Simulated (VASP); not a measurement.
# Rb2Te: band edges, masses and strain, part 3 of 3

Aim: the gap of Rb2Te, the masses at its band edges and their response to strain. The start is a computed cell from the Materials Project.

VASP 6.6.1, plane waves and PAW; the level of theory is named at each step.

So far. Step 16 (Bands of the strained cell, strain along x 0.5 %): The run ends at a pressure of -1.28 GPa.

## (18) Orbitals for bands with HSE06 (continued)

The PAW data sets were made with LDA, a small mismatch for this functional.

This step gave:

```yaml
scf_cycles: 14
bands: 18
irreducible_k_points: 8
symmetry_operations: 48
free_energy_toten: -7.994 eV
fermi_energy: 0.0701 eV
pressure: 0.1537 GPa
valence_top_at_k: 0.5, 0.5, 0
gap_on_the_k_mesh: 1.900 eV
least_direct_gap_on_the_k_mesh: 2.096 eV
```

At this level the gap is 1.90 eV on the k-mesh of the self-consistent run, which can miss the band edges.

## (19) Bands with HSE06

This step: HSE06; plane waves and PAW (Rb_sv, Te) (VASP 6.6.1).

A quarter of screened exact exchange corrects much of the semilocal gap error; its cost forces a coarser mesh.

INCAR reads:

```
SYSTEM = Rb2Te
PREC = Accurate
ENCUT = 400
EDIFF = 1E-06
NELM = 100
ISMEAR = 0
SIGMA = 0.02
LREAL = .FALSE.
ALGO = Normal
LHFCALC = .TRUE.
AEXX = 0.25
GGA = PE
HFSCREEN = 0.2
LASPH = .TRUE.
NBANDS = 18
PRECFOCK = Fast
LORBIT = 11
LWAVE = .FALSE.
LCHARG = .FALSE.
KPAR = 4
ISIF = 2
```

POSCAR reads:

```
Rb2Te
1.0
    0.0000000000      4.2811040000      4.2811040000
    4.2811040000      0.0000000000      4.2811040000
    4.2811040000      4.2811040000      0.0000000000
Rb Te
2 1
Direct
    0.2500000000      0.2500000000      0.2500000000
    0.7500000000      0.7500000000      0.7500000000
    0.0000000000      0.0000000000      0.0000000000
```

KPOINTS reads:

```
Automatic mesh
0
Gamma
4 4 4
0 0 0
```

KPOINTS_OPT reads:

```
Line mode
8
Line-mode
Reciprocal
  0.00000000   0.00000000   0.00000000 GAMMA
  0.50000000   0.00000000   0.50000000 X

  0.50000000   0.00000000   0.50000000 X
  0.50000000   0.25000000   0.75000000 W

  0.50000000   0.25000000   0.75000000 W
  0.37500000   0.37500000   0.75000000 K

  0.37500000   0.37500000   0.75000000 K
  0.00000000   0.00000000   0.00000000 GAMMA

  0.00000000   0.00000000   0.00000000 GAMMA
  0.50000000   0.50000000   0.50000000 L

  0.50000000   0.50000000   0.50000000 L
  0.62500000   0.25000000   0.62500000 U

  0.62500000   0.25000000   0.62500000 U
  0.50000000   0.25000000   0.75000000 W

  0.50000000   0.25000000   0.75000000 W
  0.50000000   0.50000000   0.50000000 L

  0.50000000   0.50000000   0.50000000 L
  0.37500000   0.37500000   0.75000000 K

  0.62500000   0.25000000   0.62500000 U
  0.50000000   0.00000000   0.50000000 X
```

Potentials, in the order of the species: Rb_sv and Te (LDA family, release 64).

The WAVECAR or CHGCAR of an earlier step is read.

On the command line:

```bash
$ mpirun -np 4 vasp_std
```

Elapsed: 12 min, on 4 MPI ranks of Intel Xeon 6975P-C (Granite Rapids), shared host; peak memory 1.5 GiB.

The k-mesh is coarse for exact exchange; levels may shift by about 0.1 eV on a finer one.

This step gave:

```
free energy (TOTEN)               : -9.334 eV
Fermi energy                      : -0.4951 eV
pressure                          : -0.07175 GPa
least gap on mesh and path        : 2.654 eV
least direct gap on mesh and path : 2.843 eV
valence top at k                  : 0.5, 0, 0.5
```

Electronic bands along the path, in eV, zero at the valence-band top; v1 is the highest filled band, c1 the lowest empty one:

| point | v3 | v2 | v1 | c1 | c2 | c3 | c4 |
| --- | --- | --- | --- | --- | --- | --- | --- |
| Γ | -0.19 | -0.19 | -0.19 | 2.65 | 5.32 | 5.32 | 7.33 |
| 0.57 of the way | -0.61 | -0.07 | -0.07 | 4.02 | 4.90 | 5.65 | 5.84 |
| X | -0.76 | 0.00 | 0.00 | 3.76 | 4.86 | 6.40 | 6.59 |
| 0.43 of the way | -0.68 | -0.09 | 0.00 | 3.83 | 4.99 | 6.19 | 6.58 |
| W | -0.39 | -0.39 | -0.01 | 3.95 | 5.48 | 5.48 | 6.28 |
| 0.57 of the way | -0.53 | -0.25 | -0.01 | 3.95 | 5.19 | 5.87 | 6.31 |
| K | -0.56 | -0.21 | -0.02 | 3.96 | 5.11 | 6.09 | 6.32 |
| 0.43 of the way | -0.48 | -0.18 | -0.10 | 4.16 | 5.12 | 5.43 | 6.14 |
| Γ | -0.19 | -0.19 | -0.19 | 2.65 | 5.32 | 5.32 | 7.33 |
| 0.43 of the way | -0.40 | -0.14 | -0.14 | 3.39 | 5.37 | 5.37 | 6.43 |
| L | -0.59 | -0.07 | -0.07 | 4.62 | 4.93 | 5.57 | 5.57 |
| 0.57 of the way | -0.50 | -0.23 | -0.04 | 4.29 | 5.06 | 5.80 | 5.84 |
| U | -0.56 | -0.21 | -0.02 | 3.96 | 5.11 | 6.09 | 6.32 |
| 0.43 of the way | -0.53 | -0.25 | -0.01 | 3.95 | 5.19 | 5.87 | 6.31 |
| W | -0.39 | -0.39 | -0.01 | 3.95 | 5.48 | 5.48 | 6.28 |
| 0.43 of the way | -0.47 | -0.28 | -0.04 | 4.20 | 5.19 | 5.69 | 5.92 |
| L | -0.59 | -0.07 | -0.07 | 4.62 | 4.93 | 5.57 | 5.57 |
| 0.43 of the way | -0.53 | -0.18 | -0.06 | 4.47 | 4.91 | 5.72 | 5.80 |
| K | -0.56 | -0.21 | -0.02 | 3.96 | 5.11 | 6.09 | 6.32 |
| jump to U | -0.56 | -0.21 | -0.02 | 3.96 | 5.11 | 6.09 | 6.32 |
| 0.43 of the way | -0.69 | -0.08 | -0.01 | 3.83 | 4.96 | 6.34 | 6.43 |
| X | -0.76 | 0.00 | 0.00 | 3.76 | 4.86 | 6.40 | 6.59 |

Of the projections kept (Rb, Te), the largest for each band there; the rest of the weight can lie on other orbitals:

| point | v3 | v2 | v1 | c1 | c2 | c3 | c4 |
| --- | --- | --- | --- | --- | --- | --- | --- |
| Γ | Te 0.95 | Te 0.94 | Te 0.95 | Te 0.54 | Rb 0.89 | Rb 0.89 | Rb 0.63 |
| X | Te 0.93 | Te 0.92 | Te 0.92 | Rb 0.88 | Rb 0.86 | Rb 1.00 | Te 0.70 |
| W | Te 0.92 | Te 0.92 | Te 0.92 | Rb 0.80 | Rb 0.64 | Rb 0.64 | Rb 0.81 |
| K | Te 0.92 | Te 0.91 | Te 0.92 | Rb 0.79 | Rb 0.71 | Te 0.55 | Rb 0.83 |
| Γ | Te 0.95 | Te 0.94 | Te 0.95 | Te 0.54 | Rb 0.89 | Rb 0.89 | Rb 0.63 |
| L | Te 0.90 | Te 0.93 | Te 0.93 | Rb 0.64 | Te 0.62 | Rb 0.85 | Rb 0.85 |

At this level the gap is 2.65 eV.

## (20) What came out

```json
{"gap, LDA": "1.66 eV", "gap with spin-orbit coupling": "1.48 eV", "gap, HSE06 without spin-orbit coupling": "2.65 eV", "electron masses, over edge bands and x, y, z, with spin-orbit coupling": "0.28 to 0.28 electron masses", "hole masses, over edge bands and x, y, z, with spin-orbit coupling": "1.6 to 4.5 electron masses", "mean electronic dielectric constant": "3.57"}
```

What this shows: In this Fm-3m structure, which need not be the stable phase, the LDA gap is 1.66 eV and indirect; the smallest direct gap is 1.87 eV. Spin-orbit coupling changes the gap by -0.19 eV. HSE06, on a coarser mesh, gives 2.65 eV, 0.99 eV more. The two step lengths give masses within 1 % of each other, so the edges are near parabolic along x, y and z; other directions were not tested. The strain series leaves spin-orbit coupling out, which changes how the degenerate top splits under uniaxial strain, so those slopes would differ with it. Stretching all axes by 0.5 % moves the gap by -22 meV. Where a small direct gap sets a mass, a semilocal functional that makes the gap too small makes the mass too light; phonons, excitons and temperature are left out.

[Lines on the potential files, build, host, timing and source positions are cut from VASP's logs without a mark.]

[Logs are printed without paths, hosts, clocks, repeated set-up lines and the standing remarks that a program may print on its own settings, such as how far it seeks lower states.]

[Hosts, paths, dates, database ids (printed as entryN), source tags and the programs' standing remarks are cut or masked in the printed files.]

[In band tables of VASP the shares of atoms and orbitals are scaled to a sum of 1 inside the atoms' spheres.]
